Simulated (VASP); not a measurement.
# TaRu (Pm-3m) in VASP: single point with r2SCAN

Aim: the single point of TaRu with r2SCAN.

Program: VASP 6.6.1. These are calculated values, not measurements. Logs are shortened: lines on timing, memory, paths and dates and some standing lists are left out, and cuts for length are marked.

**1. The cell of the first run**

Symmetry: Pm-3m, No. 221, cubic system. Conventional cell: a = 3.442 Å, b = 3.442 Å, c = 3.442 Å, α = 90.00°, β = 90.00°, γ = 90.00°. Within 3.9 Å of Ta (site symmetry m-3m) lie 8 Ru at 2.98 Å and 6 Ta at 3.44 Å. Within 3.9 Å of Ru (site symmetry m-3m) lie 8 Ta at 2.98 Å and 6 Ru at 3.44 Å.

**2. Single point, r2SCAN (strain +0.080 along x and y, +0.080 along z)**

POSCAR

```
TaRu
1.0
    3.4419600000      0.0000000000      0.0000000000
    0.0000000000      3.4419600000      0.0000000000
    0.0000000000      0.0000000000      3.4419600000
Ta Ru
1 1
Direct
    0.5000000000      0.5000000000      0.5000000000
    0.0000000000      0.0000000000      0.0000000000
```

INCAR.step1

```
SYSTEM = TaRu
ALGO     = Normal         ! electronic algorithm
EDIFF    = 1E-4           ! SCF threshold, eV
ENCUT    = 520            ! plane-wave cutoff, eV
GGA      = PE             ! functional
ISMEAR   = 0              ! smearing method
LASPH    = .True.         ! aspherical terms in the spheres
LCHARG   = .False.        ! write CHGCAR
LREAL    = .False.        ! projectors in reciprocal space
LWAVE    = .True.         ! write WAVECAR
NBANDS   = 20             ! bands
NELM     = 60             ! most SCF steps
PREC     = Accurate       ! precision mode
SIGMA    = 0.15           ! smearing width, eV
```

INCAR.step2

```
SYSTEM = TaRu
ALGO     = Normal         ! electronic algorithm
EDIFF    = 1E-6           ! SCF threshold, eV
ENCUT    = 520            ! plane-wave cutoff, eV
ISIF     = 2              ! what is computed and relaxed
ISMEAR   = 0              ! smearing method
ISTART   = 1            
LASPH    = .True.         ! aspherical terms in the spheres
LCHARG   = .True.         ! write CHGCAR
LELF     = .True.         ! ELF
LMIXTAU  = .True.       
LREAL    = .False.        ! projectors in reciprocal space
LVHAR    = .True.       
LWAVE    = .False.        ! write WAVECAR
METAGGA  = R2SCAN         ! meta-GGA
NBANDS   = 20             ! bands
NELM     = 60             ! most SCF steps
PREC     = Accurate       ! precision mode
SIGMA    = 0.15           ! smearing width, eV
```

KPOINTS

```
k-points
0
Gamma
  16 16 16
  0 0 0
```

Potentials or basis: VASP PAW PBE potentials, release 64 (Ta_pv, Ru_pv).

Launch:

```sh
> cat potpaw_PBE.64/Ta_pv/POTCAR potpaw_PBE.64/Ru_pv/POTCAR > POTCAR
> cp INCAR.step1 INCAR
> mpirun -np 1 vasp_std > vasp.out
> cp INCAR.step2 INCAR
> mpirun -np 1 vasp_std > vasp.out
```

OUTCAR:

```text
SYSTEM = TaRu
   EDIFF = 1E-6
   ENCUT = 520
   ISIF = 2
   ISMEAR = 0
   ISTART = 1
   LASPH = .True.
   LREAL = .False.
   METAGGA = R2SCAN
   NELM = 60
   PREC = Accurate

 ion  position               nearest neighbor table
   1  0.500  0.500  0.500-   2 2.98   2 2.98   2 2.98   2 2.98   2 2.98   2 2.98   2 2.98   2 2.98

   2  0.000  0.000  0.000-   1 2.98   1 2.98   1 2.98   1 2.98   1 2.98   1 2.98   1 2.98   1 2.98

  LATTYP: Found a simple cubic cell.
 ALAT       =     3.4419600000

  Lattice vectors:

 A1 = (   3.4419600000,   0.0000000000,   0.0000000000)
 A2 = (   0.0000000000,   3.4419600000,   0.0000000000)
 A3 = (   0.0000000000,   0.0000000000,   3.4419600000)

Analysis of symmetry for initial positions (statically):
=====================================================================
 Subroutine PRICEL returns:
 Original cell was already a primitive cell.

 Routine SETGRP: Setting up the symmetry group for a
 simple cubic supercell.

 Subroutine GETGRP returns: Found 48 space group operations
 (whereof 48 operations were pure point group operations)
 out of a pool of 48 trial point group operations.

The static configuration has the point symmetry O_h .

Analysis of symmetry for dynamics (positions and initial velocities):
=====================================================================
 Subroutine PRICEL returns:
 Original cell was already a primitive cell.

 Routine SETGRP: Setting up the symmetry group for a
 simple cubic supercell.

 Subroutine GETGRP returns: Found 48 space group operations
 (whereof 48 operations were pure point group operations)
 out of a pool of 48 trial point group operations.

The dynamic configuration has the point symmetry O_h .

 Subroutine INISYM returns: Found 48 space group operations
 (whereof 48 operations are pure point group operations),
 and found     1 'primitive' translations

----------------------------------------------------------------------------------------

                                     Primitive cell

  volume of cell :      40.7772

  direct lattice vectors                    reciprocal lattice vectors
     3.441960000  0.000000000  0.000000000     0.290532139  0.000000000  0.000000000
     0.000000000  3.441960000  0.000000000     0.000000000  0.290532139  0.000000000
     0.000000000  0.000000000  3.441960000     0.000000000  0.000000000  0.290532139

  length of vectors
[... 72 lines left out ...]
 SYSTEM =  TaRu
   PREC   = accura    normal or accurate (medium, high low for compatibility)
   ISTART =      1    job   : 0-new  1-cont  2-samecut
   ICHARG =      0    charge: 1-file 2-atom 10-const
   ISPIN  =      1    spin polarized calculation?
   LNONCOLLINEAR =      F non collinear calculations
   LSORBIT =      F    spin-orbit coupling
   LASPH  =      T    aspherical Exc in radial PAW
   ENCUT  =  520.0 eV  38.22 Ry    6.18 a.u.   6.40  6.40  6.40*2*pi/ulx,y,z
   NELM   =     60;   NELMIN=  2; NELMDL=  0     # of ELM steps
   EDIFF  = 0.1E-05   stopping-criterion for ELM
   LREAL  =      F    real-space projection
[... 7 lines left out ...]
   TEBEG  =    0.0;   TEEND  =   0.0 temperature during run
   PSTRESS=    0.0 pullay stress
   NELECT =      25.0000    total number of electrons
   NUPDOWN=      -1.0000    fix difference up-down
   EMIN   =  10.00;   EMAX   =-10.00  energy-range for DOS
   EFERMI =   0.00;   METHOD = LEGACY
   ISMEAR =     0;   SIGMA  =   0.15  broadening in eV -4-tet -1-fermi 0-gaus
   EFERMI_NEDOS =   21; number of points for ismear=-14 and -15
   IALGO  =     38    algorithm
   IMIX   =      4    mixing-type and parameters
     AMIX     =   0.40;   BMIX     =  1.00
     AMIX_MAG =   1.60;   BMIX_MAG =  1.00
  volume/ion in A,a.u.               =      20.39       137.59
  Fermi-wavevector in a.u.,A,eV,Ry     =   1.390750  2.628136 26.316186  1.934185
  Thomas-Fermi vector in A             =   2.514655
   LORBIT       =      0    0 simple, 1 ext, 2 COOP (PROOUT), +10 PAW based schemes
   METAGGA = R2SCAN    functional components
   LHFCALC =     F    Hartree Fock is set to
   AEXX    =    0.0000 exact exchange contribution
   IVDW    =     0    specifies the selected vdW correction
   LEPSILON=     F    determine dielectric tensor
   LRPA    =     F    only Hartree local field effects (RPA)
 non-spin polarized calculation
 Gauss-broadening in eV      SIGMA  =   0.15
  energy-cutoff  :      520.00
  volume of cell :       40.78
 maximum number of plane-waves:      1116
 NGX is ok and might be reduce to    28
   NGX = 13   NGY = 13   NGZ = 13

 number of electron      25.0000002 magnetization

 Free energy of the ion-electron system (eV)
  ---------------------------------------------------
  ext. energy  EPLUGINS =         0.00000000
  ---------------------------------------------------
  free energy    TOTEN  =       -73.21691921 eV

  energy without entropy =      -73.16741911  energy(sigma->0) =      -73.19216916

 E-fermi :   6.5249     XC(G=0): -12.9455

 val. band max:        6.5224812373   @ k =   0.5000   0.2500   0.1250
 cond. band min:       6.5281936402   @ k =   0.5000   0.0625   0.0000
 fundamental gap:      0.0057124029
 Fermi energy:         6.5248921141

 k-point     1 :       0.0000    0.0000    0.0000
  band No.  band energies     occupation
      1     -37.6855      2.00000
      2     -37.6855      2.00000
      3     -37.6855      2.00000
      4     -30.3807      2.00000
      5     -30.3807      2.00000
      6     -30.3807      2.00000
[... 541 lines left out ...]
     19      15.1254      0.00000
     20      15.7436      0.00000

 [... further k-points ...]

------------------------ aborting loop because EDIFF is reached ----------------------------------------

  FORCE on cell =-STRESS in cart. coord.  units (eV):
  Direction    XX          YY          ZZ          XY          YZ          ZX
  --------------------------------------------------------------------------------------
  -------------------------------------------------------------------------------------
  Total       -9.9891493     -9.9891493     -9.9891493     -0.0000000      0.0000000      0.0000000
  in kB     -392.4837041   -392.4837041   -392.4837041     -0.0000000      0.0000000      0.0000000
  external PRESSURE =    -392.4837041 kB  Pullay stress =       0.0000000 kB

 VOLUME and BASIS-vectors are now :
 -----------------------------------------------------------------------------
  energy-cutoff  :      520.00
  volume of cell :       40.78
      direct lattice vectors                 reciprocal lattice vectors
     3.441960000  0.000000000  0.000000000     0.290532139  0.000000000  0.000000000
     0.000000000  3.441960000  0.000000000     0.000000000  0.290532139  0.000000000
     0.000000000  0.000000000  3.441960000     0.000000000  0.000000000  0.290532139

 POSITION                                       TOTAL-FORCE (eV/Angst)
 -----------------------------------------------------------------------------------
      1.72098      1.72098      1.72098         0.000000      0.000000      0.000000
      0.00000      0.00000      0.00000         0.000000      0.000000      0.000000
 -----------------------------------------------------------------------------------
    total drift:                               -0.000000      0.000000      0.000000

  FREE ENERGIE OF THE ION-ELECTRON SYSTEM (eV)
  ---------------------------------------------------
  free  energy   TOTEN  =       -73.2169192110 eV

  energy  without entropy=      -73.1674191061  energy(sigma->0) =      -73.19216916
```

Wall time 11 min (1 thread of Intel Xeon 8259CL, shared host); peak memory 0.27 GiB.

Results:

| Quantity | Value |
| --- | --- |
| Free energy | -73.2169 eV |
| Pressure | -39.2 GPa |
| Band gap on the k mesh | zero (an odd number of electrons rules out a gap without spin polarisation) |

Caveat: the cell differs from its parent crystal (strain +0.080 along x and y, +0.080 along z); the cell stands under tension; the PAW data sets were made with another functional, which shifts forces and pressure a little; spin-orbit coupling is left out, which moves the levels of the heavy elements.
